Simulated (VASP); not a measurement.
**A vacancy on the Al site in TiAl3**

Aim: the formation energy and local structure of a vacancy on the Al site in TiAl3. The start is a computed cell from the Materials Project.

Program: VASP 6.6.1. Level of theory: LDA; plane waves and PAW (Ti, Al), in the first sound run; inputs show where later runs differ. Results are calculated unless marked as measured.

Most raw output is cut from this account.

## Step 1: The host crystal

Symmetry: I4/mmm, No. 139, tetragonal system. The conventional cell has a = 3.822 Å, b = 3.822 Å, c = 8.561 Å, α = 90.00°, β = 90.00°, γ = 90.00°. Ti has 12 Al at 2.70 to 2.87 Å nearest. Al has 8 Al at 2.70 to 2.87 Å and 4 Ti at 2.87 Å nearest. Al has 4 Ti at 2.70 Å and 8 Al at 2.87 Å nearest. Farther neighbours are not listed.

As a file:

```cif
data_structure
_symmetry_space_group_name_H-M 'P 1'
_symmetry_Int_Tables_number 1
_cell_length_a 5.0625
_cell_length_b 5.0625
_cell_length_c 5.0625
_cell_angle_alpha 135.642
_cell_angle_beta 135.642
_cell_angle_gamma 64.535
_cell_volume 62.54
loop_
_atom_site_label
_atom_site_type_symbol
_atom_site_fract_x
_atom_site_fract_y
_atom_site_fract_z
_atom_site_occupancy
Ti1 Ti 0.00000 0.00000 0.00000 1
Al2 Al 0.25000 0.75000 0.50000 1
Al3 Al 0.75000 0.25000 0.50000 1
Al4 Al 0.50000 0.50000 0.00000 1
```

## Step 2: The host at zero pressure

The later steps need the crystal at this functional's own lattice; a raised cutoff keeps the stress reliable while the cell changes.

File INCAR:

```
SYSTEM = TiAl3
PREC = Accurate
ENCUT = 350
EDIFF = 1E-06
NELM = 120
ISMEAR = 1
SIGMA = 0.15
LREAL = .FALSE.
ALGO = Normal
GGA = CA
NBANDS = 12
LASPH = .TRUE.
LORBIT = 11
LWAVE = .FALSE.
LCHARG = .FALSE.
KPAR = 4
IBRION = 2
NSW = 40
ISIF = 3
EDIFFG = -0.02
POTIM = 0.4
```

File POSCAR:

```
TiAl3
1.0
   -1.9111067713      1.9111067713      4.2806687947
    1.9111067713     -1.9111067713      4.2806687947
    1.9111067713      1.9111067713     -4.2806687947
Ti Al
1 3
Direct
    0.0000000000      0.0000000000      0.0000000000
    0.2500000000      0.7500000000      0.5000000000
    0.7500000000      0.2500000000      0.5000000000
    0.5000000000      0.5000000000      0.0000000000
```

File KPOINTS:

```
Automatic mesh
0
Gamma
9 9 9
0 0 0
```

The projector-augmented-wave data sets are Ti and Al (LDA family, release 64).

Started as:

```
$ mpirun -np 4 vasp_std
```

It took 40 s on 4 MPI ranks of AMD EPYC 7R43, shared host; peak memory 0.58 GiB; 2.6 min of CPU time.

This run has no spin polarisation. Its electron count is odd, so without a moment it is a metal by construction. The data set Ti keeps the semicore shell frozen, which is cheaper and a little less accurate. The run keeps the 16 symmetry operations of its start, so it cannot find a distortion of lower symmetry.

Step by step:

| step | energy less that of the first step (eV) | largest force (eV/Å) | pressure (GPa) | volume (Å³) |
| --- | --- | --- | --- | --- |
| 1 | 0.0000 | 0.0000 | -3.58 | 62.54 |
| 2 | -0.0212 | 0.0000 | 1.04 | 60.04 |
| 3 | -0.0229 | 0.0000 | 0.02 | 60.56 |

| conventional cell, symmetrised | before | after | change |
| --- | --- | --- | --- |
| a (Å) | 3.822 | 3.779 | -1.1 % |
| b (Å) | 3.822 | 3.779 | -1.1 % |
| c (Å) | 8.561 | 8.482 | -0.9 % |
| volume (Å³/atom) | 15.63 | 15.14 | -3.2 % |

Final coordinates:

```xyz
4
Lattice="-1.8894 1.8894 4.2411 1.8894 -1.8894 4.2411 1.8894 1.8894 -4.2411" Properties=species:S:1:pos:R:3 pbc="T T T"
Ti    0.0000    0.0000    0.0000
Al    1.8894    0.0000    2.1205
Al    0.0000    1.8894    2.1205
Al    0.0000    0.0000    4.2411
```

This step gave:

| Quantity | Value |
| --- | --- |
| electronic cycles | 24 |
| electrons | 13 |
| free energy (TOTEN) | -22.77 eV |
| energy at zero smearing | -22.77 eV |
| Fermi energy | 6.967 eV |
| labelled metallic, from the levels on this mesh | yes |

The run ended after 3 ionic steps, 0.023 eV below its first step, once forces and stress met EDIFFG = -0.02.

## Step 3: The supercell without the defect

System of this step: TiAl3. The structure is tetragonal, space group I4/mmm (No. 139). The conventional cell has a = 3.779 Å, b = 3.779 Å, c = 8.482 Å, α = 90.00°, β = 90.00°, γ = 90.00°. Nearest to Ti lie 12 Al at 2.67 to 2.84 Å. Nearest to Al lie 8 Al at 2.67 to 2.84 Å and 4 Ti at 2.84 Å. Al has 4 Ti at 2.67 Å and 8 Al at 2.84 Å nearest. Farther neighbours are not listed.

The same cell, mesh and cutoff without the defect give the energy to subtract and, in a gapped host, the band edges to count from, so that most errors cancel.

File INCAR:

```
SYSTEM = TiAl3
PREC = Normal
ENCUT = 300
EDIFF = 1E-05
NELM = 120
ISMEAR = 1
SIGMA = 0.2
LREAL = Auto
ALGO = Fast
GGA = CA
NBANDS = 76
LASPH = .TRUE.
LORBIT = 11
LWAVE = .FALSE.
LCHARG = .FALSE.
KPAR = 4
```

File POSCAR:

```
TiAl3
1.0
   -3.7787338536      3.7787338536      8.4821216914
    3.7787338536     -3.7787338536      8.4821216914
    3.7787338536      3.7787338536     -8.4821216914
Ti Al
8 24
Direct
    0.0000000000      0.0000000000      0.0000000000
    0.0000000000      0.0000000000      0.5000000000
    0.0000000000      0.5000000000      0.0000000000
    0.0000000000      0.5000000000      0.5000000000
    0.5000000000      0.0000000000      0.0000000000
    0.5000000000      0.0000000000      0.5000000000
    0.5000000000      0.5000000000      0.0000000000
    0.5000000000      0.5000000000      0.5000000000
    0.1250000000      0.3750000000      0.2500000000
    0.1250000000      0.3750000000      0.7500000000
    0.1250000000      0.8750000000      0.2500000000
    0.1250000000      0.8750000000      0.7500000000
    0.6250000000      0.3750000000      0.2500000000
    0.6250000000      0.3750000000      0.7500000000
    0.6250000000      0.8750000000      0.2500000000
    0.6250000000      0.8750000000      0.7500000000
    0.3750000000      0.1250000000      0.2500000000
    0.3750000000      0.1250000000      0.7500000000
    0.3750000000      0.6250000000      0.2500000000
    0.3750000000      0.6250000000      0.7500000000
    0.8750000000      0.1250000000      0.2500000000
    0.8750000000      0.1250000000      0.7500000000
    0.8750000000      0.6250000000      0.2500000000
    0.8750000000      0.6250000000      0.7500000000
    0.2500000000      0.2500000000      0.0000000000
    0.2500000000      0.2500000000      0.5000000000
    0.2500000000      0.7500000000      0.0000000000
    0.2500000000      0.7500000000      0.5000000000
    0.7500000000      0.2500000000      0.0000000000
    0.7500000000      0.2500000000      0.5000000000
    0.7500000000      0.7500000000      0.0000000000
    0.7500000000      0.7500000000      0.5000000000
```

File KPOINTS:

```
Automatic mesh
0
Gamma
4 4 4
0 0 0
```

Started as:

```
$ mpirun -np 4 vasp_std
```

It took 3 min on 4 MPI ranks; peak memory 1.1 GiB; 12 min of CPU time.

This step gave:

```
electronic cycles       : 21
electrons               : 104
free energy (TOTEN)     : -182.1356 eV
energy at zero smearing : -182.1489 eV
Fermi energy            : 6.972 eV
```

The host is treated as a metal, as its relaxation found a gap under 0.3 eV or none, and only the neutral defect is run.

## Step 4: Reference Al

This step: LDA; plane waves and PAW (Al) (VASP 6.6.1).

System of this step: Al. Symmetry: Fm-3m, No. 225, cubic system. The conventional cell has a = 4.050 Å, b = 4.050 Å, c = 4.050 Å, α = 90.00°, β = 90.00°, γ = 90.00°. Nearest to Al lie 12 Al at 2.86 Å.

The reference for Al is its crystal, relaxed at the cutoff of the large cell.

File INCAR:

```
SYSTEM = Al
PREC = Normal
ENCUT = 300
EDIFF = 1E-05
NELM = 120
ISMEAR = 1
SIGMA = 0.1
LREAL = Auto
ALGO = Fast
GGA = CA
NBANDS = 7
LORBIT = 11
LWAVE = .FALSE.
LCHARG = .FALSE.
KPAR = 4
LASPH = .TRUE.
IBRION = 2
NSW = 25
ISIF = 3
EDIFFG = -0.02
POTIM = 0.4
```

File POSCAR:

```
Al
1.0
    0.0000000000      2.0250000000      2.0250000000
    2.0250000000      0.0000000000      2.0250000000
    2.0250000000      2.0250000000      0.0000000000
Al
1
Direct
    0.0000000000      0.0000000000      0.0000000000
```

File KPOINTS:

```
Automatic mesh
0
Gamma
11 11 11
0 0 0
```

Potentials, in the order of the species: Al (LDA family, release 64).

Started as:

```
$ mpirun -np 4 vasp_std
```

Elapsed: 1.8 s, on 4 MPI ranks; peak memory 0.26 GiB; 4.1 s of CPU time.

The k-mesh is coarse for a metal. The run keeps the 48 symmetry operations of its start, so it cannot find a distortion of lower symmetry.

The steps of the relaxation:

| step | energy less that of the first step (eV) | largest force (eV/Å) | pressure (GPa) | volume (Å³) |
| --- | --- | --- | --- | --- |
| 1 | 0.0000 | 0.0000 | -3.82 | 16.61 |
| 2 | -0.0097 | 0.0000 | -0.16 | 15.86 |

| conventional cell, symmetrised | before | after | change |
| --- | --- | --- | --- |
| a (Å) | 4.050 | 3.988 | -1.5 % |
| b (Å) | 4.050 | 3.988 | -1.5 % |
| c (Å) | 4.050 | 3.988 | -1.5 % |
| volume (Å³/atom) | 16.61 | 15.86 | -4.5 % |

Final coordinates:

```xyz
1
Lattice="0.0000 1.9940 1.9940 1.9940 0.0000 1.9940 1.9940 1.9940 0.0000" Properties=species:S:1:pos:R:3 pbc="T T T"
Al    0.0000    0.0000    0.0000
```

This step gave:

| Item | Value |
| --- | --- |
| electronic cycles | 13 |
| electrons | 3 |
| free energy (TOTEN) | -4.198 eV |
| energy at zero smearing | -4.197 eV |
| Fermi energy | 8.221 eV |

The run ended after 2 ionic steps, 0.010 eV below its first step, once forces and stress met EDIFFG = -0.02.

Energy at zero smearing: -4.19745 eV.

## Step 5: Reference Ti

This step: LDA; plane waves and PAW (Ti) (VASP 6.6.1).

System of this step: Ti. Symmetry: P6_3/mmc, No. 194, hexagonal system. The conventional cell has a = 2.950 Å, b = 2.950 Å, c = 4.685 Å, α = 90.00°, β = 90.00°, γ = 120.00°. Ti has 12 Ti at 2.90 to 2.95 Å nearest.

Ti is not exchanged here; its energy serves the host's formation enthalpy.

INCAR: that of step 4 with these lines changed.

```diff
@@ -1,2 +1,2 @@
-SYSTEM = Al
+SYSTEM = Ti
 PREC = Normal
@@ -10,3 +10,4 @@
 GGA = CA
-NBANDS = 7
+NBANDS = 10
+LASPH = .TRUE.
 LORBIT = 11
@@ -15,3 +16,2 @@
 KPAR = 4
-LASPH = .TRUE.
 IBRION = 2
```

File POSCAR:

```
Ti
1.0
    2.9500000000      0.0000000000      0.0000000000
   -1.4750000000      2.5547749412      0.0000000000
    0.0000000000      0.0000000000      4.6846000000
Ti
2
Direct
    0.0000000000      0.0000000000      0.0000000000
    0.3333333333      0.6666666667      0.5000000000
```

File KPOINTS:

```
Automatic mesh
0
Gamma
10 10 6
0 0 0
```

PAW data sets: Ti (LDA family, release 64).

Started as:

```
$ mpirun -np 4 vasp_std
```

The job ended after 9.8 s (4 MPI ranks; peak memory 0.31 GiB; 36 s of CPU time).

After so large a change of volume the plane waves of the start cell no longer fit, so the final stress carries a basis-set error. The run keeps the 24 symmetry operations of its start, so it cannot find a distortion of lower symmetry.

Step by step:

| step | energy less that of the first step (eV) | largest force (eV/Å) | pressure (GPa) | volume (Å³) |
| --- | --- | --- | --- | --- |
| 1 | 0.0000 | 0.0000 | -11.36 | 35.31 |
| 2 | -0.1091 | 0.0000 | 6.41 | 30.43 |
| 3 | -0.1353 | 0.0000 | 0.02 | 31.80 |
| 4 | -0.1352 | 0.0000 | -0.30 | 31.87 |
| 5 | -0.1355 | 0.0000 | -0.21 | 31.87 |
| 6 | -0.1357 | 0.0000 | -0.18 | 31.86 |

| conventional cell, symmetrised | before | after | change |
| --- | --- | --- | --- |
| a (Å) | 2.950 | 2.861 | -3.0 % |
| b (Å) | 2.950 | 2.861 | -3.0 % |
| c (Å) | 4.685 | 4.496 | -4.0 % |
| volume (Å³/atom) | 17.65 | 15.93 | -9.8 % |

The relaxed structure:

```
Ti
1.0
     2.86058    0.00000    0.00000
    -1.43029    2.47733    0.00000
     0.00000    0.00000    4.49625
Ti
2
Cartesian
  0.0000 0.0000 0.0000
  0.0000 1.6516 2.2481
```

Numbers from this step:

```
electronic cycles       : 39
electrons               : 8
free energy (TOTEN)     : -17.06 eV
energy at zero smearing : -17.06 eV
Fermi energy            : 3.511 eV
```

The run ended after 6 ionic steps, 0.136 eV below its first step, once forces and stress met EDIFFG = -0.02.

Energy at zero smearing: -17.06259 eV.

## Step 6: The defect cell

This step: LDA; plane waves and PAW (Ti, Al) (VASP 6.6.1).

System of this step: Ti8Al23. The cell holds 31 atoms: 8 Ti and 23 Al. Its edges and angles: a = 10.025 Å, b = 10.025 Å, c = 10.025 Å, α = 135.7°, β = 135.7°, γ = 64.4°. It derives from TiAl3. Nearest the centre at fractional (0.125, 0.375, 0.250): Al16 at 2.67 Å, Al22 at 2.67 Å, Al21 at 2.67 Å, Al19 at 2.67 Å, Ti8 at 2.84 Å, Ti1 at 2.84 Å, Ti4 at 2.84 Å, Ti3 at 2.84 Å.

The host is treated as a metal, since its gap is under 0.3 eV or closed. The run keeps 8 symmetry operations, which cuts the number of k-points but bars distortions that break them. The atoms relax at the host's fixed cell.

File INCAR:

```
SYSTEM = Ti8Al23
PREC = Normal
ENCUT = 300
EDIFF = 1E-05
NELM = 120
ISMEAR = 1
SIGMA = 0.2
LREAL = Auto
ALGO = Fast
GGA = CA
NBANDS = 72
LASPH = .TRUE.
LORBIT = 11
LWAVE = .FALSE.
LCHARG = .TRUE.
KPAR = 4
IBRION = 2
NSW = 50
ISIF = 2
EDIFFG = -0.03
POTIM = 0.4
MAXMIX = 40
ISYM = 2
```

File POSCAR:

```
Ti8Al23
1.0
   -3.7787338536      3.7787338536      8.4821216914
    3.7787338536     -3.7787338536      8.4821216914
    3.7787338536      3.7787338536     -8.4821216914
Ti Al
8 23
Direct
    0.0000000000      0.0000000000      0.0000000000
    0.0000000000      0.0000000000      0.5000000000
    0.0000000000      0.5000000000      0.0000000000
    0.0000000000      0.5000000000      0.5000000000
    0.5000000000      0.0000000000      0.0000000000
    0.5000000000      0.0000000000      0.5000000000
    0.5000000000      0.5000000000      0.0000000000
    0.5000000000      0.5000000000      0.5000000000
    0.1250000000      0.3750000000      0.7500000000
    0.1250000000      0.8750000000      0.2500000000
    0.1250000000      0.8750000000      0.7500000000
    0.6250000000      0.3750000000      0.2500000000
    0.6250000000      0.3750000000      0.7500000000
    0.6250000000      0.8750000000      0.2500000000
    0.6250000000      0.8750000000      0.7500000000
    0.3750000000      0.1250000000      0.2500000000
    0.3750000000      0.1250000000      0.7500000000
    0.3750000000      0.6250000000      0.2500000000
    0.3750000000      0.6250000000      0.7500000000
    0.8750000000      0.1250000000      0.2500000000
    0.8750000000      0.1250000000      0.7500000000
    0.8750000000      0.6250000000      0.2500000000
    0.8750000000      0.6250000000      0.7500000000
    0.2500000000      0.2500000000      0.0000000000
    0.2500000000      0.2500000000      0.5000000000
    0.2500000000      0.7500000000      0.0000000000
    0.2500000000      0.7500000000      0.5000000000
    0.7500000000      0.2500000000      0.0000000000
    0.7500000000      0.2500000000      0.5000000000
    0.7500000000      0.7500000000      0.0000000000
    0.7500000000      0.7500000000      0.5000000000
```

File KPOINTS:

```
Automatic mesh
0
Gamma
4 4 4
0 0 0
```

PAW data sets: Ti and Al (LDA family, release 64).

Started as:

```
$ mpirun -np 4 vasp_std
```

Elapsed: 9 min, on 4 MPI ranks; peak memory 1.2 GiB; 36 min of CPU time.

The run keeps the 8 symmetry operations of its start, so it cannot find a distortion of lower symmetry.

[end of part 1 of 2]

[Lines on the potential files, build, host, timing and source positions are cut from VASP's logs without a mark.]

[Logs are printed without paths, hosts, clocks, repeated set-up lines and the standing remarks that a program may print on its own settings, such as how far it seeks lower states.]

[Hosts, paths, dates, database ids (printed as entryN), source tags and the programs' standing remarks are cut or masked in the printed files.]

[In band tables of VASP the shares of atoms and orbitals are scaled to a sum of 1 inside the atoms' spheres.]

[Runs that stopped without an error message from VASP are left out.]
